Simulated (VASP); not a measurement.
A run of VASP 6.6.1 is set up as follows.

The input INCAR:

```
PREC = Accurate
ENCUT = 450
EDIFF = 1E-6
ISMEAR = 0
SIGMA = 0.05
LREAL = F
LASPH = T
NELM = 150
ALGO = Normal
ISIF = 2
LWAVE = F
LCHARG = F
ISPIN = 2
MAGMOM = 2 -2 0 0 0 0 0 0 0 0
LORBIT = 11
LMAXMIX = 4
LDAU = T
LDAUTYPE = 2
LDAUL = 2 -1 -1
LDAUU = 5.5 0 0
LDAUJ = 0 0 0
LDAUPRINT = 1
GGA = PS
```

KPOINTS

```
regular mesh
0
Gamma
  6 6 5
```

Contents of POSCAR:

```
KNiF3
1.0
    4.0000000000      0.0000000000      4.0000000000
    0.0000000000      4.0000000000      4.0000000000
    0.0000000000      0.0000000000      8.0000000000
Ni F K
2 6 2
Direct
    0.5000000000      0.5000000000      0.7500000000
    0.5000000000      0.5000000000      0.2500000000
    0.5000000000      0.5000000000      0.5000000000
    0.0000000000      0.5000000000      0.0000000000
    0.5000000000      0.0000000000      0.0000000000
    0.5000000000      0.5000000000      0.0000000000
    0.0000000000      0.5000000000      0.5000000000
    0.5000000000      0.0000000000      0.5000000000
    0.0000000000      0.0000000000      0.0000000000
    0.0000000000      0.0000000000      0.5000000000
```

Potentials or basis: VASP PAW PBE potentials, release 64 (Ni, F, K_sv).

The run is started by

```sh
$ cat potpaw_PBE.64/Ni/POTCAR potpaw_PBE.64/F/POTCAR potpaw_PBE.64/K_sv/POTCAR > POTCAR
$ mpirun -np 1 vasp_std > vasp.out
```

Estimate the site moments.

Ni +1.81, -1.81; F +0.00; K +0.00 μB.

What does it give for the band gap on the k mesh?

5.06 eV.

Estimate the net moment.

0.00 μB per cell.

Eigenvalues of the final occupation matrices:
```tsv
site	spin	trace	eigenvalues
site 1 d	1	5.02	0.98 0.98 0.98 1.03 1.03
site 1 d	2	3.21	0.13 0.13 0.98 0.98 0.98
site 2 d	1	3.21	0.13 0.13 0.98 0.98 0.98
site 2 d	2	5.02	0.98 0.98 0.98 1.03 1.03
```

Caveat: an odd mesh through Γ misses points on the zone boundary, where band edges often lie.

The PBEsol+U single point behind this (10 atoms in its input) took 14 min on one MPI rank of AMD EPYC 7R43 (Zen 3). The host was shared with other jobs.
